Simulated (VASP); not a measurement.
# RbCaH3 (Pm-3m) in VASP: relaxation of the atoms with r2SCAN

Aim: the relaxation of the atoms of RbCaH3 with r2SCAN.

Everything below comes from runs of VASP 6.6.1. Logs are shortened: lines on timing, memory, paths and dates and some standing lists are left out, and cuts for length are marked.

## 1. The cell of the first run

The structure is cubic, space group Pm-3m (No. 221). The conventional cell has a = 4.606 Å, b = 4.606 Å, c = 4.606 Å, α = 90.00°, β = 90.00°, γ = 90.00°. Rb (site symmetry m-3m) has 12 H at 3.26 Å and 8 Ca at 3.99 Å within 4.3 Å. Within 3.0 Å of Ca (site symmetry m-3m) lie 6 H at 2.30 Å. H (site symmetry 4/mmm) has 2 Ca at 2.30 Å within 3.0 Å.

## 2. Relaxation of the atoms, r2SCAN

Contents of POSCAR:

```
RbCaH3
1.0
    4.6059501800      0.0000000000      0.0000000000
    0.0000000000      4.6059501800      0.0000000000
    0.0000000000      0.0000000000      4.6059501800
Rb Ca H
1 1 3
Direct
    0.0000000000      0.0000000000      0.0000000000
    0.5000000000      0.5000000000      0.5000000000
    0.0000000000      0.5000000000      0.5000000000
    0.5000000000      0.0000000000      0.5000000000
    0.5000000000      0.5000000000      0.0000000000
```

Contents of INCAR.step1:

```
  PREC = Accurate
  ENCUT = 520
  ISMEAR = -1
  SIGMA = 0.02
  LREAL = F
  LASPH = T
  NELM = 60
  GGA = PE
  ALGO = Normal
  EDIFF = 1E-4
  LWAVE = T
  LCHARG = F
```

Contents of INCAR.step2:

```
  PREC = Accurate
  ENCUT = 520
  EDIFF = 1E-6
  ISMEAR = -1
  SIGMA = 0.02
  LREAL = F
  LASPH = T
  NELM = 60
  ALGO = Normal
  ISIF = 2
  LWAVE = F
  LCHARG = F
  METAGGA = R2SCAN
  LMIXTAU = T
  IBRION = 2
  NSW = 50
  EDIFFG = -0.01
  ISTART = 1
```

Contents of KPOINTS:

```
regular mesh
0
Gamma
  6 6 6
```

Potentials or basis: VASP PAW PBE potentials, release 64 (Rb_sv, Ca_sv, H).

Started as:

```
> cat potpaw_PBE.64/Rb_sv/POTCAR potpaw_PBE.64/Ca_sv/POTCAR potpaw_PBE.64/H/POTCAR > POTCAR
> cp INCAR.step1 INCAR
> mpirun -np 1 vasp_std > vasp.out
> cp INCAR.step2 INCAR
> mpirun -np 1 vasp_std > vasp.out
```

OUTCAR:

```text
PREC = Accurate
   ENCUT = 520
   EDIFF = 1E-6
   ISMEAR = -1
   LREAL = F
   LASPH = T
   NELM = 60
   ISIF = 2
   METAGGA = R2SCAN
   IBRION = 2
   NSW = 50
   EDIFFG = -0.01
   ISTART = 1

 ion  position               nearest neighbor table
   1  0.000  0.000  0.000-   3 3.26   4 3.26   5 3.26   3 3.26   4 3.26   3 3.26   5 3.26   3 3.26
                             4 3.26   5 3.26   4 3.26   5 3.26   2 3.99   2 3.99   2 3.99   2 3.99
   2  0.500  0.500  0.500-   1 3.99   1 3.99   1 3.99   1 3.99   1 3.99   1 3.99   1 3.99   1 3.99

   3  0.000  0.500  0.500-   1 3.26   1 3.26   1 3.26   1 3.26
   4  0.500  0.000  0.500-   1 3.26   1 3.26   1 3.26   1 3.26
   5  0.500  0.500  0.000-   1 3.26   1 3.26   1 3.26   1 3.26

  LATTYP: Found a simple cubic cell.
 ALAT       =     4.6059501800

  Lattice vectors:

 A1 = (   4.6059501800,   0.0000000000,   0.0000000000)
 A2 = (   0.0000000000,   4.6059501800,   0.0000000000)
 A3 = (   0.0000000000,   0.0000000000,   4.6059501800)

Analysis of symmetry for initial positions (statically):
=====================================================================
 Subroutine PRICEL returns:
 Original cell was already a primitive cell.

 Routine SETGRP: Setting up the symmetry group for a
 simple cubic supercell.

 Subroutine GETGRP returns: Found 48 space group operations
 (whereof 48 operations were pure point group operations)
 out of a pool of 48 trial point group operations.

The static configuration has the point symmetry O_h .

Analysis of symmetry for dynamics (positions and initial velocities):
=====================================================================
 Subroutine PRICEL returns:
 Original cell was already a primitive cell.

 Routine SETGRP: Setting up the symmetry group for a
 simple cubic supercell.

 Subroutine GETGRP returns: Found 48 space group operations
 (whereof 48 operations were pure point group operations)
 out of a pool of 48 trial point group operations.

The dynamic configuration has the point symmetry O_h .

 Subroutine INISYM returns: Found 48 space group operations
 (whereof 48 operations are pure point group operations),
 and found     1 'primitive' translations

----------------------------------------------------------------------------------------

                                     Primitive cell

  volume of cell :      97.7142

  direct lattice vectors                    reciprocal lattice vectors
     4.605950180  0.000000000  0.000000000     0.217110468  0.000000000  0.000000000
     0.000000000  4.605950180  0.000000000     0.000000000  0.217110468  0.000000000
     0.000000000  0.000000000  4.605950180     0.000000000  0.000000000  0.217110468

  length of vectors
     4.605950180  4.605950180  4.605950180     0.217110468  0.217110468  0.217110468

  position of ions in fractional coordinates (direct lattice)
     0.000000000  0.000000000  0.000000000
     0.500000000  0.500000000  0.500000000
     0.000000000  0.500000000  0.500000000
     0.500000000  0.000000000  0.500000000
     0.500000000  0.500000000  0.000000000

  ion indices of the primitive-cell ions
   primitive index   ion index
                 1           1
                 2           2
                 3           3
                 4           4
                 5           5

----------------------------------------------------------------------------------------

 KPOINTS: regular mesh

Automatic generation of k-mesh.
 Grid dimensions read from file:
 generate k-points for:    6    6    6

 Generating k-lattice:

  Cartesian coordinates                     Fractional coordinates (reciprocal lattice)
     0.036185078  0.000000000  0.000000000     0.166666667  0.000000000  0.000000000
     0.000000000  0.036185078  0.000000000     0.000000000  0.166666667  0.000000000
     0.000000000  0.000000000  0.036185078     0.000000000  0.000000000  0.166666667

  Length of vectors
     0.036185078  0.036185078  0.036185078

  Shift w.r.t. Gamma in fractional coordinates (k-lattice)
     0.000000000  0.000000000  0.000000000

 Subroutine IBZKPT returns following result:
 ===========================================

 Found     20 irreducible k-points:

 Following reciprocal coordinates:
            Coordinates               Weight
  0.000000  0.000000  0.000000      1.000000
  0.166667  0.000000  0.000000      6.000000
  0.333333  0.000000  0.000000      6.000000
  0.500000  0.000000  0.000000      3.000000
  0.166667  0.166667  0.000000     12.000000
  0.333333  0.166667  0.000000     24.000000
[... 12 lines left out ...]
  0.500000  0.500000  0.333333      6.000000
  0.500000  0.500000  0.500000      1.000000
   k-points           NKPTS =     20   k-points in BZ     NKDIM =     20   number of bands    NBANDS=     15
   number of dos      NEDOS =    301   number of ions     NIONS =      5
   total plane-waves  NPLWV =  46656
   dimension x,y,z NGX =    36 NGY =   36 NGZ =   36
   dimension x,y,z NGXF=    72 NGYF=   72 NGZF=   72
   ions per type =               1   1   3
   NGX,Y,Z   is equivalent  to a cutoff of  12.99, 12.99, 12.99 a.u.
   NGXF,Y,Z  is equivalent  to a cutoff of  25.99, 25.99, 25.99 a.u.
 SYSTEM =  unknown system
   PREC   = accura    normal or accurate (medium, high low for compatibility)
   ISTART =      1    job   : 0-new  1-cont  2-samecut
   ICHARG =      0    charge: 1-file 2-atom 10-const
   ISPIN  =      1    spin polarized calculation?
   LNONCOLLINEAR =      F non collinear calculations
   LSORBIT =      F    spin-orbit coupling
   LASPH  =      T    aspherical Exc in radial PAW
   ENCUT  =  520.0 eV  38.22 Ry    6.18 a.u.   8.56  8.56  8.56*2*pi/ulx,y,z
   NELM   =     60;   NELMIN=  2; NELMDL=  0     # of ELM steps
   EDIFF  = 0.1E-05   stopping-criterion for ELM
   LREAL  =      F    real-space projection
   EDIFFG = -.1E-01   stopping-criterion for IOM
   NSW    =     50    number of steps for IOM
   IBRION =      2    ionic relax: 0-MD 1-quasi-New 2-CG
   NFREE  =      1    steps in history (QN), initial steepest desc. (CG)
   ISIF   =      2    stress and relaxation
   ISYM   =      2    0-nonsym 1-usesym 2-fastsym
   POTIM  = 0.5000    time-step for ionic-motion
   TEBEG  =    0.0;   TEEND  =   0.0 temperature during run
   PSTRESS=    0.0 pullay stress
   NELECT =      22.0000    total number of electrons
   NUPDOWN=      -1.0000    fix difference up-down
   EMIN   =  10.00;   EMAX   =-10.00  energy-range for DOS
   EFERMI =   0.00;   METHOD = LEGACY
   ISMEAR =    -1;   SIGMA  =   0.02  broadening in eV -4-tet -1-fermi 0-gaus
   EFERMI_NEDOS =   21; number of points for ismear=-14 and -15
   IALGO  =     38    algorithm
   IMIX   =      4    mixing-type and parameters
     AMIX     =   0.40;   BMIX     =  1.00
     AMIX_MAG =   1.60;   BMIX_MAG =  1.00
  volume/ion in A,a.u.               =      19.54       131.88
  Fermi-wavevector in a.u.,A,eV,Ry     =   0.995932  1.882039 13.495363  0.991881
  Thomas-Fermi vector in A             =   2.127986
   LORBIT       =      0    0 simple, 1 ext, 2 COOP (PROOUT), +10 PAW based schemes
   METAGGA = R2SCAN    functional components
   LHFCALC =     F    Hartree Fock is set to
   AEXX    =    0.0000 exact exchange contribution
   IVDW    =     0    specifies the selected vdW correction
   LEPSILON=     F    determine dielectric tensor
   LRPA    =     F    only Hartree local field effects (RPA)
 conjugate gradient relaxation of ions
 non-spin polarized calculation
  energy-cutoff  :      520.00
  volume of cell :       97.71
 maximum number of plane-waves:      2666
 NGX is ok and might be reduce to    36
   NGX = 17   NGY = 17   NGZ = 17

 number of electron      22.0000005 magnetization

 Free energy of the ion-electron system (eV)
  ---------------------------------------------------
  ext. energy  EPLUGINS =         0.00000000
  ---------------------------------------------------
  free energy    TOTEN  =       -33.76818526 eV

  energy without entropy =      -33.76818526  energy(sigma->0) =      -33.76818526

 E-fermi :  -1.2084     XC(G=0):  -7.9545

 val. band max:       -1.7233612055   @ k =   0.5000   0.5000   0.0000
 cond. band min:       2.0755914083   @ k =   0.5000   0.5000   0.0000
 fundamental gap:      3.7989526139
 Fermi energy:        -1.2083603222

 k-point     1 :       0.0000    0.0000    0.0000
  band No.  band energies     occupation
      1     -41.7878      2.00000
      2     -27.8661      2.00000
      3     -21.9120      2.00000
      4     -21.9120      2.00000
      5     -21.9120      2.00000
      6     -11.3785      2.00000
      7     -11.3785      2.00000
      8     -11.3785      2.00000
      9      -4.2788      2.00000
     10      -1.9819      2.00000
     11      -1.9819      2.00000
     12       5.0756      0.00000
     13       5.0756      0.00000
     14       5.0756      0.00000
     15       6.2411      0.00000

 k-point     2 :       0.1667    0.0000    0.0000
  band No.  band energies     occupation
      1     -41.7876      2.00000
      2     -27.8649      2.00000
      3     -21.9186      2.00000
      4     -21.9117      2.00000
      5     -21.9117      2.00000
      6     -11.4203      2.00000
      7     -11.3758      2.00000
      8     -11.3758      2.00000
      9      -4.0703      2.00000
     10      -1.9714      2.00000
     11      -1.9329      2.00000
     12       4.9138      0.00000
     13       4.9138      0.00000
     14       5.1390      0.00000
     15       5.3763      0.00000
[... 293 lines left out ...]
      3     -21.9368      2.00000
      4     -21.9368      2.00000
      5     -21.9297      2.00000
      6     -11.4843      2.00000
      7     -11.4843      2.00000
      8     -11.4480      2.00000
      9      -2.1189      2.00000
     10      -1.8345      2.00000
     11      -1.8345      2.00000
     12       2.9237      0.00000
     13       3.4035      0.00000
     14       3.4035      0.00000
     15       4.8474      0.00000

 k-point    20 :       0.5000    0.5000    0.5000
  band No.  band energies     occupation
      1     -41.7855      2.00000
      2     -27.8516      2.00000
      3     -21.9363      2.00000
      4     -21.9363      2.00000
      5     -21.9363      2.00000
      6     -11.4787      2.00000
      7     -11.4787      2.00000
      8     -11.4787      2.00000
      9      -1.8717      2.00000
     10      -1.8717      2.00000
     11      -1.8717      2.00000
     12       3.2660      0.00000
     13       3.2660      0.00000
     14       3.2660      0.00000
     15       4.6608      0.00000

------------------------ aborting loop because EDIFF is reached ----------------------------------------

  FORCE on cell =-STRESS in cart. coord.  units (eV):
  Direction    XX          YY          ZZ          XY          YZ          ZX
  --------------------------------------------------------------------------------------
  -------------------------------------------------------------------------------------
  Total       -0.8158310     -0.8158310     -0.8158310      0.0000000     -0.0000000     -0.0000000
  in kB      -13.3768266    -13.3768266    -13.3768266      0.0000000     -0.0000000     -0.0000000
  external PRESSURE =     -13.3768266 kB  Pullay stress =       0.0000000 kB

 VOLUME and BASIS-vectors are now :
 -----------------------------------------------------------------------------
  energy-cutoff  :      520.00
  volume of cell :       97.71
      direct lattice vectors                 reciprocal lattice vectors
     4.605950180  0.000000000  0.000000000     0.217110468  0.000000000  0.000000000
     0.000000000  4.605950180  0.000000000     0.000000000  0.217110468  0.000000000
     0.000000000  0.000000000  4.605950180     0.000000000  0.000000000  0.217110468

 POSITION                                       TOTAL-FORCE (eV/Angst)
 -----------------------------------------------------------------------------------
      0.00000      0.00000      0.00000         0.000000      0.000000      0.000000
      2.30298      2.30298      2.30298         0.000000      0.000000      0.000000
      0.00000      2.30298      2.30298         0.000000      0.000000      0.000000
      2.30298      0.00000      2.30298         0.000000      0.000000      0.000000
      2.30298      2.30298      0.00000         0.000000      0.000000      0.000000
 -----------------------------------------------------------------------------------
    total drift:                                0.000000      0.000000      0.000000

  FREE ENERGIE OF THE ION-ELECTRON SYSTEM (eV)
  ---------------------------------------------------
  free  energy   TOTEN  =       -33.7681852558 eV

  energy  without entropy=      -33.7681852558  energy(sigma->0) =      -33.76818526

 reached required accuracy - stopping structural energy minimisation
```

Run time: 1.8 min. Hardware: 1 thread of Oxide Virtual Turin-like, shared host; peak memory 0.19 GiB.

What came out:

```
Free energy             : -33.7682 eV
Pressure after relaxing : -1.3 GPa
Band gap on the k mesh  : 3.80 eV
```

Final structure:
```
Rb Ca H
1.0
     4.60595    0.00000    0.00000
     0.00000    4.60595    0.00000
     0.00000    0.00000    4.60595
Rb Ca H
1 1 3
Cartesian
  0.0000 0.0000 0.0000
  2.3030 2.3030 2.3030
  0.0000 2.3030 2.3030
  2.3030 0.0000 2.3030
  2.3030 2.3030 0.0000
```

Levels at points of the mesh, in eV from the valence-band top:
```csv
k point,band 8,band 9,band 10,band 11,band 12,band 13,band 14,band 15
"(0.00, 0.00, 0.00)",-9.66,-2.56,-0.26,-0.26,6.80,6.80,6.80,7.96
"(0.50, 0.00, 0.00)",-9.64,-1.41,-0.58,-0.05,6.26,6.26,6.51,6.80
"(0.50, 0.50, 0.00)",-9.63,-1.00,0.00,0.00,3.80,5.70,5.70,6.40
"(0.50, 0.50, 0.50)",-9.76,-0.15,-0.15,-0.15,4.99,4.99,4.99,6.38
```

Caveat: the relaxation stopped at its first step, so nothing moved; the PAW data sets were made with another functional, which shifts forces and pressure a little. r2SCAN opens gaps a little over a GGA but as a rule still falls short of measured ones.
